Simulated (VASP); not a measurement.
# TbSe (Fm-3m) in VASP: single point with r2SCAN+rVV10

Aim: the single point of TbSe with r2SCAN+rVV10.

Program: VASP 6.6.1. These are calculated values, not measurements. Logs are shortened: lines on timing, memory, paths and dates and some standing lists are left out, and cuts for length are marked.

## Step 1: The cell of the first run

The structure is cubic, space group Fm-3m (No. 225). Conventional cell: a = 5.785 Å, b = 5.785 Å, c = 5.785 Å, α = 90.00°, β = 90.00°, γ = 90.00°. Within 3.8 Å of Tb (site symmetry m-3m) lie 6 Se at 2.89 Å. Se (site symmetry m-3m) has 6 Tb at 2.89 Å within 3.8 Å.

## Step 2: Single point, r2SCAN+rVV10, collinear spin, ferromagnetic start

Contents of POSCAR:

```
TbSe
1.0
    0.0000000000      2.8924932350      2.8924932350
    2.8924932350      0.0000000000      2.8924932350
    2.8924932350      2.8924932350      0.0000000000
Tb Se
1 1
Direct
    0.0000000000      0.0000000000      0.0000000000
    0.5000000000      0.5000000000      0.5000000000
```

Contents of INCAR.step1:

```
SYSTEM = TbSe
PREC = Accurate
ENCUT = 520
ISMEAR = 0
SIGMA = 0.1
LREAL = .FALSE.
LASPH = .TRUE.
NELM = 150
ISPIN = 2
MAGMOM = 6 0
LMAXMIX = 6
NBANDS = 24
GGA = PE
ALGO = Normal
EDIFF = 1E-4
LWAVE = .TRUE.
LCHARG = .FALSE.
```

Contents of INCAR.step2:

```
SYSTEM = TbSe
PREC = Accurate
ENCUT = 520
EDIFF = 1E-6
ISMEAR = 0
SIGMA = 0.1
LREAL = .FALSE.
LASPH = .TRUE.
NELM = 150
ALGO = Normal
ISIF = 2
LWAVE = .FALSE.
LCHARG = .FALSE.
ISPIN = 2
MAGMOM = 6 0
LORBIT = 11
LMAXMIX = 6
METAGGA = R2SCAN
LMIXTAU = .TRUE.
LUSE_VDW = .TRUE.
IVDW_NL = 2
BPARAM = 11.95
CPARAM = 0.0093
NBANDS = 24
ISTART = 1
```

Contents of KPOINTS:

```
Automatic mesh
0
G
  10 10 10
  0 0 0
```

Potentials or basis: VASP PAW PBE potentials, release 64 (Tb, Se).

Command:

```console
cat potpaw_PBE.64/Tb/POTCAR potpaw_PBE.64/Se/POTCAR > POTCAR
cp INCAR.step1 INCAR
mpirun -np 1 vasp_std > vasp.out
cp INCAR.step2 INCAR
mpirun -np 1 vasp_std > vasp.out
```

OUTCAR:

```text
SYSTEM = TbSe
   PREC = Accurate
   ENCUT = 520
   EDIFF = 1E-6
   ISMEAR = 0
   LREAL = .FALSE.
   LASPH = .TRUE.
   NELM = 150
   ISIF = 2
   ISPIN = 2
   LORBIT = 11
   METAGGA = R2SCAN
   IVDW_NL = 2
   BPARAM = 11.95
   ISTART = 1

 ion  position               nearest neighbor table
   1  0.000  0.000  0.000-   2 2.89   2 2.89   2 2.89   2 2.89   2 2.89   2 2.89
   2  0.500  0.500  0.500-   1 2.89   1 2.89   1 2.89   1 2.89   1 2.89   1 2.89

  LATTYP: Found a face centered cubic cell.
 ALAT       =     5.7849864700

  Lattice vectors:

 A1 = (   0.0000000000,   2.8924932350,   2.8924932350)
 A2 = (   2.8924932350,   0.0000000000,   2.8924932350)
 A3 = (   2.8924932350,   2.8924932350,   0.0000000000)

Analysis of symmetry for initial positions (statically):
=====================================================================
 Subroutine PRICEL returns:
 Original cell was already a primitive cell.

 Routine SETGRP: Setting up the symmetry group for a
 face centered cubic supercell.

 Subroutine GETGRP returns: Found 48 space group operations
 (whereof 48 operations were pure point group operations)
 out of a pool of 48 trial point group operations.

The static configuration has the point symmetry O_h .

Analysis of symmetry for dynamics (positions and initial velocities):
=====================================================================
 Subroutine PRICEL returns:
 Original cell was already a primitive cell.

 Routine SETGRP: Setting up the symmetry group for a
 face centered cubic supercell.

 Subroutine GETGRP returns: Found 48 space group operations
 (whereof 48 operations were pure point group operations)
 out of a pool of 48 trial point group operations.

The dynamic configuration has the point symmetry O_h .

Analysis of structural, dynamic, and magnetic symmetry:
=====================================================================
 Subroutine PRICEL returns:
 Original cell was already a primitive cell.

 Routine SETGRP: Setting up the symmetry group for a
 face centered cubic supercell.

 Subroutine GETGRP returns: Found 48 space group operations
 (whereof 48 operations were pure point group operations)
 out of a pool of 48 trial point group operations.

The overall configuration has the point symmetry O_h .

 Subroutine INISYM returns: Found 48 space group operations
 (whereof 48 operations are pure point group operations),
 and found     1 'primitive' translations

----------------------------------------------------------------------------------------

                                     Primitive cell

  volume of cell :      48.4002

  direct lattice vectors                    reciprocal lattice vectors
     0.000000000  2.892493235  2.892493235    -0.172861251  0.172861251  0.172861251
     2.892493235  0.000000000  2.892493235     0.172861251 -0.172861251  0.172861251
     2.892493235  2.892493235  0.000000000     0.172861251  0.172861251 -0.172861251

  length of vectors
     4.090603162  4.090603162  4.090603162     0.299404470  0.299404470  0.299404470

  position of ions in fractional coordinates (direct lattice)
     0.000000000  0.000000000  0.000000000
     0.500000000  0.500000000  0.500000000

  ion indices of the primitive-cell ions
   primitive index   ion index
                 1           1
                 2           2

----------------------------------------------------------------------------------------

 KPOINTS: Automatic mesh

Automatic generation of k-mesh.
 Grid dimensions read from file:
 generate k-points for:   10   10   10

 Generating k-lattice:

  Cartesian coordinates                     Fractional coordinates (reciprocal lattice)
    -0.017286125  0.017286125  0.017286125     0.100000000  0.000000000  0.000000000
     0.017286125 -0.017286125  0.017286125     0.000000000  0.100000000  0.000000000
     0.017286125  0.017286125 -0.017286125     0.000000000  0.000000000  0.100000000

  Length of vectors
     0.029940447  0.029940447  0.029940447

  Shift w.r.t. Gamma in fractional coordinates (k-lattice)
     0.000000000  0.000000000  0.000000000

 Subroutine IBZKPT returns following result:
 ===========================================

 Found     47 irreducible k-points:

 Following reciprocal coordinates:
            Coordinates               Weight
  0.000000  0.000000  0.000000      1.000000
  0.100000  0.000000  0.000000      8.000000
  0.200000  0.000000  0.000000      8.000000
  0.300000  0.000000  0.000000      8.000000
  0.400000  0.000000  0.000000      8.000000
  0.500000  0.000000  0.000000      4.000000
[... 16 lines left out ...]
  0.300000  0.300000  0.000000      6.000000
  0.400000  0.300000  0.000000     24.000000
 [... further k-points ...]
   k-points           NKPTS =     47   k-points in BZ     NKDIM =     47   number of bands    NBANDS=     24
   number of dos      NEDOS =    301   number of ions     NIONS =      2
   total plane-waves  NPLWV =  27000
   dimension x,y,z NGX =    30 NGY =   30 NGZ =   30
   dimension x,y,z NGXF=    60 NGYF=   60 NGZF=   60
   ions per type =               1   1
   NGX,Y,Z   is equivalent  to a cutoff of  12.19, 12.19, 12.19 a.u.
   NGXF,Y,Z  is equivalent  to a cutoff of  24.38, 24.38, 24.38 a.u.
 SYSTEM =  TbSe
   PREC   = accura    normal or accurate (medium, high low for compatibility)
   ISTART =      1    job   : 0-new  1-cont  2-samecut
   ICHARG =      0    charge: 1-file 2-atom 10-const
   ISPIN  =      2    spin polarized calculation?
   LNONCOLLINEAR =      F non collinear calculations
   LSORBIT =      F    spin-orbit coupling
   LASPH  =      T    aspherical Exc in radial PAW
   ENCUT  =  520.0 eV  38.22 Ry    6.18 a.u.   7.61  7.61  7.61*2*pi/ulx,y,z
   NELM   =    150;   NELMIN=  2; NELMDL=  0     # of ELM steps
   EDIFF  = 0.1E-05   stopping-criterion for ELM
   LREAL  =      F    real-space projection
   EDIFFG = 0.1E-04   stopping-criterion for IOM
   NSW    =      0    number of steps for IOM
   IBRION =     -1    ionic relax: 0-MD 1-quasi-New 2-CG
   NFREE  =      0    steps in history (QN), initial steepest desc. (CG)
   ISIF   =      2    stress and relaxation
   ISYM   =      2    0-nonsym 1-usesym 2-fastsym
   POTIM  = 0.5000    time-step for ionic-motion
   TEBEG  =    0.0;   TEEND  =   0.0 temperature during run
   PSTRESS=    0.0 pullay stress
   NELECT =      25.0000    total number of electrons
   NUPDOWN=      -1.0000    fix difference up-down
   EMIN   =  10.00;   EMAX   =-10.00  energy-range for DOS
   EFERMI =   0.00;   METHOD = LEGACY
   ISMEAR =     0;   SIGMA  =   0.10  broadening in eV -4-tet -1-fermi 0-gaus
   EFERMI_NEDOS =   21; number of points for ismear=-14 and -15
   IALGO  =     38    algorithm
   IMIX   =      4    mixing-type and parameters
     AMIX     =   0.40;   BMIX     =  1.00
     AMIX_MAG =   1.60;   BMIX_MAG =  1.00
  volume/ion in A,a.u.               =      24.20       163.31
  Fermi-wavevector in a.u.,A,eV,Ry     =   1.313527  2.482207 23.474871  1.725354
  Thomas-Fermi vector in A             =   2.443844
   LORBIT       =     11    0 simple, 1 ext, 2 COOP (PROOUT), +10 PAW based schemes
   METAGGA = R2SCAN    functional components
   LHFCALC =     F    Hartree Fock is set to
   AEXX    =    0.0000 exact exchange contribution
   IVDW_NL    =     2    kernel type
   BPARAM     =11.9500
   IVDW    =     0    specifies the selected vdW correction
   LEPSILON=     F    determine dielectric tensor
   LRPA    =     F    only Hartree local field effects (RPA)
 spin polarized calculation
 Gauss-broadening in eV      SIGMA  =   0.10
  energy-cutoff  :      520.00
  volume of cell :       48.40
 maximum number of plane-waves:      1326
   NGX = 15   NGY = 15   NGZ = 15

 number of electron      24.9999982 magnetization       5.7498560

 Free energy of the ion-electron system (eV)
  ---------------------------------------------------
  ext. energy  EPLUGINS =         0.00000000
  ---------------------------------------------------
  free energy    TOTEN  =       -56.83332785 eV

  energy without entropy =      -56.81776366  energy(sigma->0) =      -56.82554576

 E-fermi :   5.6345     XC(G=0): -11.0437

 val. band max:        5.6239278620   @ k =  -0.2000   0.3000   0.1000
 cond. band min:       5.6622646819   @ k =   0.5000   0.2000   0.1000
 fundamental gap:      0.0383368199
 Fermi energy:         5.6344604822

 spin component 1

 k-point     1 :       0.0000    0.0000    0.0000
  band No.  band energies     occupation
      1     -43.1753      1.00000
      2     -19.1007      1.00000
      3     -19.1006      1.00000
      4     -19.1006      1.00000
      5     -10.1868      1.00000
      6      -0.1334      1.00000
[... 16 lines left out ...]
     23      18.6097      0.00000
     24      18.6098      0.00000

 k-point     2 :       0.1000    0.0000    0.0000
  band No.  band energies     occupation
      1     -43.1742      1.00000
      2     -19.1306      1.00000
      3     -19.1024      1.00000
      4     -19.1023      1.00000
      5     -10.0906      1.00000
      6      -0.1641      1.00000
[... 16 lines left out ...]
     23      17.3170      0.00000
     24      17.9044      0.00000

 k-point     3 :       0.2000    0.0000    0.0000
  band No.  band energies     occupation
      1     -43.1714      1.00000
      2     -19.2076      1.00000
      3     -19.1069      1.00000
      4     -19.1068      1.00000
      5      -9.8314      1.00000
      6      -0.3002      1.00000
[... 16 lines left out ...]
     23      15.8476      0.00000
     24      16.2942      0.00000
[... 514 lines left out ...]
 k-point    23 :       0.3000    0.3000    0.0000
  band No.  band energies     occupation
      1     -43.1655      1.00000
      2     -19.2571      1.00000
      3     -19.1558      1.00000
      4     -19.1557      1.00000
      5      -9.6064      1.00000
      6      -0.4979      1.00000
[... 16 lines left out ...]
     23      14.7441      0.00000
     24      14.7441      0.00000

 k-point    24 :       0.4000    0.3000    0.0000
  band No.  band energies     occupation
      1     -43.1633      1.00000
      2     -19.2870      1.00000
      3     -19.1714      1.00000
      4     -19.1641      1.00000
      5      -9.5297      1.00000
      6      -0.4440      1.00000
[... 16 lines left out ...]
     23      14.6485      0.00000
     24      15.3235      0.00000

 [... further k-points ...]

 spin component 2

 k-point     1 :       0.0000    0.0000    0.0000
  band No.  band energies     occupation
      1     -40.0329      1.00000
      2     -16.9678      1.00000
      3     -16.9670      1.00000
      4     -16.9670      1.00000
      5     -10.1677      1.00000
      6       2.0786      1.00000
[... 16 lines left out ...]
     23      19.2488      0.00000
     24      19.2496      0.00000

 k-point     2 :       0.1000    0.0000    0.0000
  band No.  band energies     occupation
      1     -40.0313      1.00000
      2     -17.0136      1.00000
      3     -16.9697      1.00000
      4     -16.9692      1.00000
      5     -10.0582      1.00000
      6       1.5780      1.00000
[... 16 lines left out ...]
     23      17.9440      0.00000
     24      18.5519      0.00000

 k-point     3 :       0.2000    0.0000    0.0000
  band No.  band energies     occupation
      1     -40.0272      1.00000
      2     -17.1302      1.00000
      3     -16.9752      1.00000
      4     -16.9747      1.00000
      5      -9.7676      1.00000
      6       0.5597      1.00000
[... 16 lines left out ...]
     23      16.2934      0.00000
     24      16.9612      0.00000
[... 514 lines left out ...]
 k-point    23 :       0.3000    0.3000    0.0000
  band No.  band energies     occupation
      1     -40.0186      1.00000
      2     -17.1958      1.00000
      3     -17.0415      1.00000
      4     -17.0415      1.00000
      5      -9.5636      1.00000
      6      -0.2688      1.00000
[... 16 lines left out ...]
     23      15.1366      0.00000
     24      15.1366      0.00000

 k-point    24 :       0.4000    0.3000    0.0000
  band No.  band energies     occupation
      1     -40.0153      1.00000
      2     -17.2348      1.00000
      3     -17.0634      1.00000
      4     -17.0525      1.00000
      5      -9.4992      1.00000
      6      -0.2255      1.00000
[... 16 lines left out ...]
     23      14.9842      0.00000
     24      15.6925      0.00000

 [... further k-points ...]
[... 5 lines left out ...]
  --------------------------------------------------------------------------------------
  -------------------------------------------------------------------------------------
  Total        0.0585647      0.0585647      0.0585647      0.0000000     -0.0000000     -0.0000000
  in kB        1.9386519      1.9386519      1.9386519      0.0000000     -0.0000000     -0.0000000
  external PRESSURE =       1.9386519 kB  Pullay stress =       0.0000000 kB

 VOLUME and BASIS-vectors are now :
 -----------------------------------------------------------------------------
  energy-cutoff  :      520.00
  volume of cell :       48.40
      direct lattice vectors                 reciprocal lattice vectors
     0.000000000  2.892493235  2.892493235    -0.172861251  0.172861251  0.172861251
     2.892493235  0.000000000  2.892493235     0.172861251 -0.172861251  0.172861251
     2.892493235  2.892493235  0.000000000     0.172861251  0.172861251 -0.172861251

 POSITION                                       TOTAL-FORCE (eV/Angst)
 -----------------------------------------------------------------------------------
      0.00000      0.00000      0.00000         0.000000      0.000000      0.000000
      2.89249      2.89249      2.89249         0.000000      0.000000      0.000000
 -----------------------------------------------------------------------------------
    total drift:                               -0.000000      0.000000      0.000000

  FREE ENERGIE OF THE ION-ELECTRON SYSTEM (eV)
  ---------------------------------------------------
  free  energy   TOTEN  =       -56.8333278499 eV

  energy  without entropy=      -56.8177636619  energy(sigma->0) =      -56.82554576

 total charge

# of ion       s       p       d       f       tot
--------------------------------------------------
    1        2.023   5.634   0.497   8.151  16.305
    2        1.425   2.541   0.041   0.000   4.007
--------------------------------------------------
tot          3.447   8.175   0.538   8.151  20.311

 magnetization (x)

# of ion       s       p       d       f       tot
--------------------------------------------------
    1       -0.013  -0.080   0.044   5.679   5.630
    2       -0.004  -0.028  -0.001   0.000  -0.032
--------------------------------------------------
tot         -0.016  -0.108   0.043   5.679   5.598
```

Run time: 12 min. Hardware: 1 thread of Intel Xeon Platinum 8488C (Sapphire Rapids), shared host; peak memory 0.38 GiB.

What came out:

```
Free energy                                           : -56.8333 eV
Pressure                                              : 0.2 GPa
Net moment                                            : 5.75 μB per cell
Site moments                                          : Tb +5.63; Se -0.03 μB
Valence electrons inside the program's atomic spheres : Tb 16.30; Se 4.01
```

Caveat: the magnetic or orbital state may not be the lowest; the PAW data sets were made with another functional, which shifts forces and pressure a little; spin-orbit coupling is left out, which moves the levels of the heavy elements; semilocal functionals describe open f shells poorly, which spoils levels, moments and volumes.
